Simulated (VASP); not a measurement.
# LiCu2P2 (I4/mmm) in VASP: a series of runs, part 2 of 2

VASP 6.6.1. Earlier steps stand in the parts before.

## 4. Single point, r2SCAN

This run uses another cell than the first one, of 14.14 Å³/atom.

POSCAR

```
LiCu2P2
1.0
   -1.9281087561      1.9281087561      4.7556166949
    1.9281087561     -1.9281087561      4.7556166949
    1.9281087561      1.9281087561     -4.7556166949
Li Cu P
1 2 2
Direct
    0.0000000000      0.0000000000      0.0000000000
    0.7500000000      0.2500000000      0.5000000000
    0.2500000000      0.7500000000      0.5000000000
    0.3873204512      0.3873204512      0.0000000000
    0.6126795488      0.6126795488      0.0000000000
```

INCAR.step1

```
PREC     = Accurate       # precision mode
ENCUT    = 520            # plane-wave cutoff, eV
ISMEAR   = -1             # smearing method
SIGMA    = 0.1            # smearing width, eV
LREAL    = False          # projectors in reciprocal space
LASPH    = True           # aspherical terms in the spheres
NELM     = 80             # most SCF steps
NBANDS   = 26             # bands
GGA      = PE             # functional
ALGO     = Normal         # electronic algorithm
EDIFF    = 1E-4           # SCF threshold, eV
LWAVE    = True           # write WAVECAR
LCHARG   = False          # write CHGCAR
```

INCAR.step2

```
PREC     = Accurate       # precision mode
ENCUT    = 520            # plane-wave cutoff, eV
EDIFF    = 1E-6           # SCF threshold, eV
ISMEAR   = -1             # smearing method
SIGMA    = 0.1            # smearing width, eV
LREAL    = False          # projectors in reciprocal space
LASPH    = True           # aspherical terms in the spheres
NELM     = 80             # most SCF steps
ALGO     = Normal         # electronic algorithm
ISIF     = 2              # what is computed and relaxed
LWAVE    = False          # write WAVECAR
LCHARG   = False          # write CHGCAR
METAGGA  = R2SCAN         # meta-GGA
LMIXTAU  = True         
NBANDS   = 26             # bands
ISTART   = 1
```

KPOINTS

```
regular mesh
0
Gamma
  8 8 8
```

Potentials or basis: VASP PAW PBE potentials, release 64 (Li_sv, Cu, P).

Command:

```sh
> cat potpaw_PBE.64/Li_sv/POTCAR potpaw_PBE.64/Cu/POTCAR potpaw_PBE.64/P/POTCAR > POTCAR
> cp INCAR.step1 INCAR
> mpirun -np 1 vasp_std > vasp.out
> cp INCAR.step2 INCAR
> mpirun -np 1 vasp_std > vasp.out
```

OUTCAR:

```text
PREC = Accurate
   ENCUT = 520
   EDIFF = 1E-6
   ISMEAR = -1
   LREAL = False
   LASPH = True
   NELM = 80
   ISIF = 2
   METAGGA = R2SCAN
   ISTART = 1

 ion  position               nearest neighbor table
   1  0.000  0.000  0.000-
   2  0.750  0.250  0.500-   4 2.33   5 2.33   4 2.33   5 2.33   3 2.73   3 2.73   3 2.73   3 2.73

   3  0.250  0.750  0.500-   4 2.33   5 2.33   4 2.33   5 2.33   2 2.73   2 2.73   2 2.73   2 2.73

   4  0.387  0.387  0.000-   5 2.14   3 2.33   2 2.33   3 2.33   2 2.33
   5  0.613  0.613  0.000-   4 2.14   2 2.33   3 2.33   2 2.33   3 2.33

  LATTYP: Found a body centered tetragonal cell.
 ALAT       =     3.8562175122
 C/A-ratio  =     2.4664670392

  Lattice vectors:

 A1 = (  -1.9281087561,   1.9281087561,   4.7556166949)
 A2 = (   1.9281087561,  -1.9281087561,   4.7556166949)
 A3 = (   1.9281087561,   1.9281087561,  -4.7556166949)

Analysis of symmetry for initial positions (statically):
=====================================================================
 Subroutine PRICEL returns:
 Original cell was already a primitive cell.
[... 177 lines left out ...]

 val. band max:        6.7777682041   @ k =  -0.2500  -0.2500   0.1250
 cond. band min:       6.8694669861   @ k =   0.5000   0.1250  -0.0000
 fundamental gap:      0.0916987820
 Fermi energy:         6.8196416213

 k-point     1 :       0.0000    0.0000    0.0000
  band No.  band energies     occupation
      1     -41.8627      2.00000
      2      -7.6689      2.00000
      3      -3.2682      2.00000
      4      -0.9679      2.00000
      5       1.4947      2.00000
      6       1.4948      2.00000
[... 685 lines left out ...]
     25      15.9054      0.00000
     26      16.5327      0.00000

 [... further k-points ...]

------------------------ aborting loop because EDIFF is reached ----------------------------------------

  FORCE on cell =-STRESS in cart. coord.  units (eV):
  Direction    XX          YY          ZZ          XY          YZ          ZX
  --------------------------------------------------------------------------------------
  -------------------------------------------------------------------------------------
  Total       -0.0721245     -0.0721245     -0.2203773      0.0000000     -0.0000000      0.0000000
  in kB       -1.6340426     -1.6340426     -4.9928399      0.0000000     -0.0000000      0.0000000
  external PRESSURE =      -2.7536417 kB  Pullay stress =       0.0000000 kB

 VOLUME and BASIS-vectors are now :
 -----------------------------------------------------------------------------
  energy-cutoff  :      520.00
  volume of cell :       70.72
      direct lattice vectors                 reciprocal lattice vectors
    -1.928108756  1.928108756  4.755616695     0.000000000  0.259321472  0.105138835
     1.928108756 -1.928108756  4.755616695     0.259321472  0.000000000  0.105138835
     1.928108756  1.928108756 -4.755616695     0.259321472  0.259321472  0.000000000

 POSITION                                       TOTAL-FORCE (eV/Angst)
 -----------------------------------------------------------------------------------
      0.00000      0.00000      0.00000         0.000000      0.000000      0.000000
      0.00000      1.92811      2.37781         0.000000      0.000000      0.000000
      1.92811      0.00000      2.37781         0.000000      0.000000     -0.000000
      0.00000      0.00000      3.68390         0.000000      0.000000      0.102991
      0.00000      0.00000      5.82734        -0.000000     -0.000000     -0.102991
 -----------------------------------------------------------------------------------
    total drift:                               -0.000000     -0.000000      0.000000

  FREE ENERGIE OF THE ION-ELECTRON SYSTEM (eV)
  ---------------------------------------------------
  free  energy   TOTEN  =       -43.9642276841 eV

  energy  without entropy=      -43.9297753880  energy(sigma->0) =      -43.94700154
```

OUTCAR.step1:

```text
PREC = Accurate
   ENCUT = 520
   ISMEAR = -1
   LREAL = False
   LASPH = True
   NELM = 80
[... 930 lines left out ...]
      1.92811      0.00000      2.37781         0.000000      0.000000     -0.000000
      0.00000      0.00000      3.68390        -0.000000     -0.000000      0.105738
      0.00000      0.00000      5.82734         0.000000      0.000000     -0.105738
 -----------------------------------------------------------------------------------
    total drift:                               -0.000000     -0.000000      0.000000

  FREE ENERGIE OF THE ION-ELECTRON SYSTEM (eV)
  ---------------------------------------------------
  free  energy   TOTEN  =       -21.7973157924 eV

  energy  without entropy=      -21.7629431298  energy(sigma->0) =      -21.78012946
```

OSZICAR.step1:

```text
N       E                     dE             d eps       ncg     rms          rms(c)
DAV:   1     0.237509083922E+03    0.23751E+03   -0.14302E+04  3076   0.166E+03
DAV:   2    -0.418846789163E+01   -0.24170E+03   -0.22967E+03  3100   0.331E+02
DAV:   3    -0.243173537286E+02   -0.20129E+02   -0.19222E+02  4080   0.112E+02
DAV:   4    -0.256156296545E+02   -0.12983E+01   -0.12857E+01  5406   0.236E+01
DAV:   5    -0.256416606743E+02   -0.26031E-01   -0.25982E-01  4304   0.301E+00    0.181E+01
DAV:   6    -0.273131493243E+02   -0.16715E+01   -0.56539E+01  4076   0.194E+02    0.147E+01
DAV:   7    -0.218793048966E+02    0.54338E+01   -0.16761E+01  3820   0.105E+02    0.489E+00
DAV:   8    -0.218277133130E+02    0.51592E-01   -0.23113E+00  4814   0.306E+01    0.259E+00
DAV:   9    -0.217972270965E+02    0.30486E-01   -0.37860E-01  4834   0.121E+01    0.710E-01
DAV:  10    -0.217985448033E+02   -0.13177E-02   -0.19687E-02  5152   0.260E+00    0.453E-01
DAV:  11    -0.217977827421E+02    0.76206E-03   -0.84914E-03  4344   0.277E+00    0.165E-01
DAV:  12    -0.217973360276E+02    0.44671E-03   -0.23623E-03  5080   0.102E+00    0.793E-02
DAV:  13    -0.217973157924E+02    0.20235E-04   -0.14654E-04  2364   0.889E-02
   1 F= -.21797316E+02 E0= -.21780129E+02  d E =-.343727E-01
```

It took 20 min on 1 thread of Intel Xeon 8259CL, shared host; peak memory 0.35 GiB.

Results:

| Property | Result |
| --- | --- |
| Free energy | -43.9642 eV |
| Largest force | 0.103 eV/Å |
| Band gap on the k mesh | zero (an odd number of electrons rules out a gap without spin polarisation) |

Forces in eV/Å, atoms in the order of the input:
```
Li   0.000  0.000  0.000
Cu   0.000  0.000  0.000
Cu   0.000  0.000  0.000
P    0.000  0.000  0.103
P    0.000  0.000 -0.103
```

Caveat: the cutoff is under 1.25 times the usual one of these potentials, so pressure, stress and relaxed cells hold a basis-set (Pulay) error; the PAW data sets were made with another functional, which shifts forces and pressure a little.

## 5. The runs side by side

| cell | k mesh | gap on the mesh (eV) | largest force (eV/Å) |
| --- | --- | --- | --- |
| a = 5.554 Å, angles 138.8, 138.8, 59.7°, 5 atoms, atomic positions A | 11 × 11 × 11 | none | 0.10 |
| a = 5.589 Å, angles 138.8, 138.8, 59.7°, 5 atoms, atomic positions B | 11 × 11 × 11 | none | 0.09 |
| a = 5.482 Å, angles 138.8, 138.8, 59.7°, 5 atoms, atomic positions C | 8 × 8 × 8 | none | 0.10 |

Alike in all rows: task single point; level r2SCAN; potentials or basis VASP PAW PBE potentials, release 64 (Li_sv, Cu, P); no spin polarisation; cutoff (eV) 520; smearing fermi-dirac 0.1 eV.

Caveats: the cutoff is under 1.25 times the usual one of these potentials, so pressure, stress and relaxed cells hold a basis-set (Pulay) error; the PAW data sets were made with another functional, which shifts forces and pressure a little.

Total energies depend on the potentials used, so only differences within one code and one set of settings carry meaning.

The gap in the log of VASP goes by the Fermi energy; the results here count the filled bands.